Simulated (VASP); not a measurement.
**Sr3Hg under changes of volume**

One of the cells (42.727 Å³/atom); the others are scaled copies at fixed shape and fractional positions:

```
Hg Sr
1.0
     5.54951    0.00000    0.00000
     0.00000    5.54951    0.00000
     0.00000    0.00000    5.54951
Hg Sr
1 3
Direct
  0.00000 0.00000 0.00000
  0.00000 0.50000 0.50000
  0.50000 0.00000 0.50000
  0.50000 0.50000 0.00000
```

The cell comes from a database or a generator and needn't be the stable form of this composition.

```yaml
Program: VASP 6.6.1
Functional: PBE
Potentials_or_basis: VASP PAW PBE potentials, release 64 (Hg, Sr_sv)
Cutoff: 520 eV
k_mesh: 5 × 5 × 5
Occupations: fermi-dirac, width 0.05 eV
Spin: no spin polarisation
```

| volume (Å³/atom) | energy over the lowest point (meV/atom) | pressure (GPa) |
| --- | --- | --- |
| 39.376 | 5.50 | 0.9 |
| 40.214 | 1.86 | 0.5 |
| 41.052 | 0.00 | 0.2 |
| 42.727 | 0.93 | -0.4 |
| 43.565 | ? | ? |
| 44.403 | 7.15 | -0.8 |

Q: What does the run at 43.565 Å³/atom give?

A: Energy over the lowest point 3.44 meV/atom; pressure -0.6 GPa.

Worked out: A Birch-Murnaghan fit of order 3 (a polynomial in V^(-2/3)) to the other rows has its minimum at 41.61 Å³/atom with B0 = V·E''(V) = 14.3 GPa and B' = 3.9. It gives 3.44 meV/atom at 43.565 Å³/atom, against the run's 3.44, and -dE/dV = -0.6 GPa, against -0.6.

Energies are extrapolated to zero smearing.

Time and hardware: 6 timed runs behind this (PBE equation of state; inputs of 4 atoms) took 55 to 84 s of wall time each (median 79 s), on one MPI rank of AMD EPYC 7R43 (Zen 3). Launch command: `mpirun -np 1 vasp_std > vasp.out`. The hosts were shared with other jobs, which can slow a run.
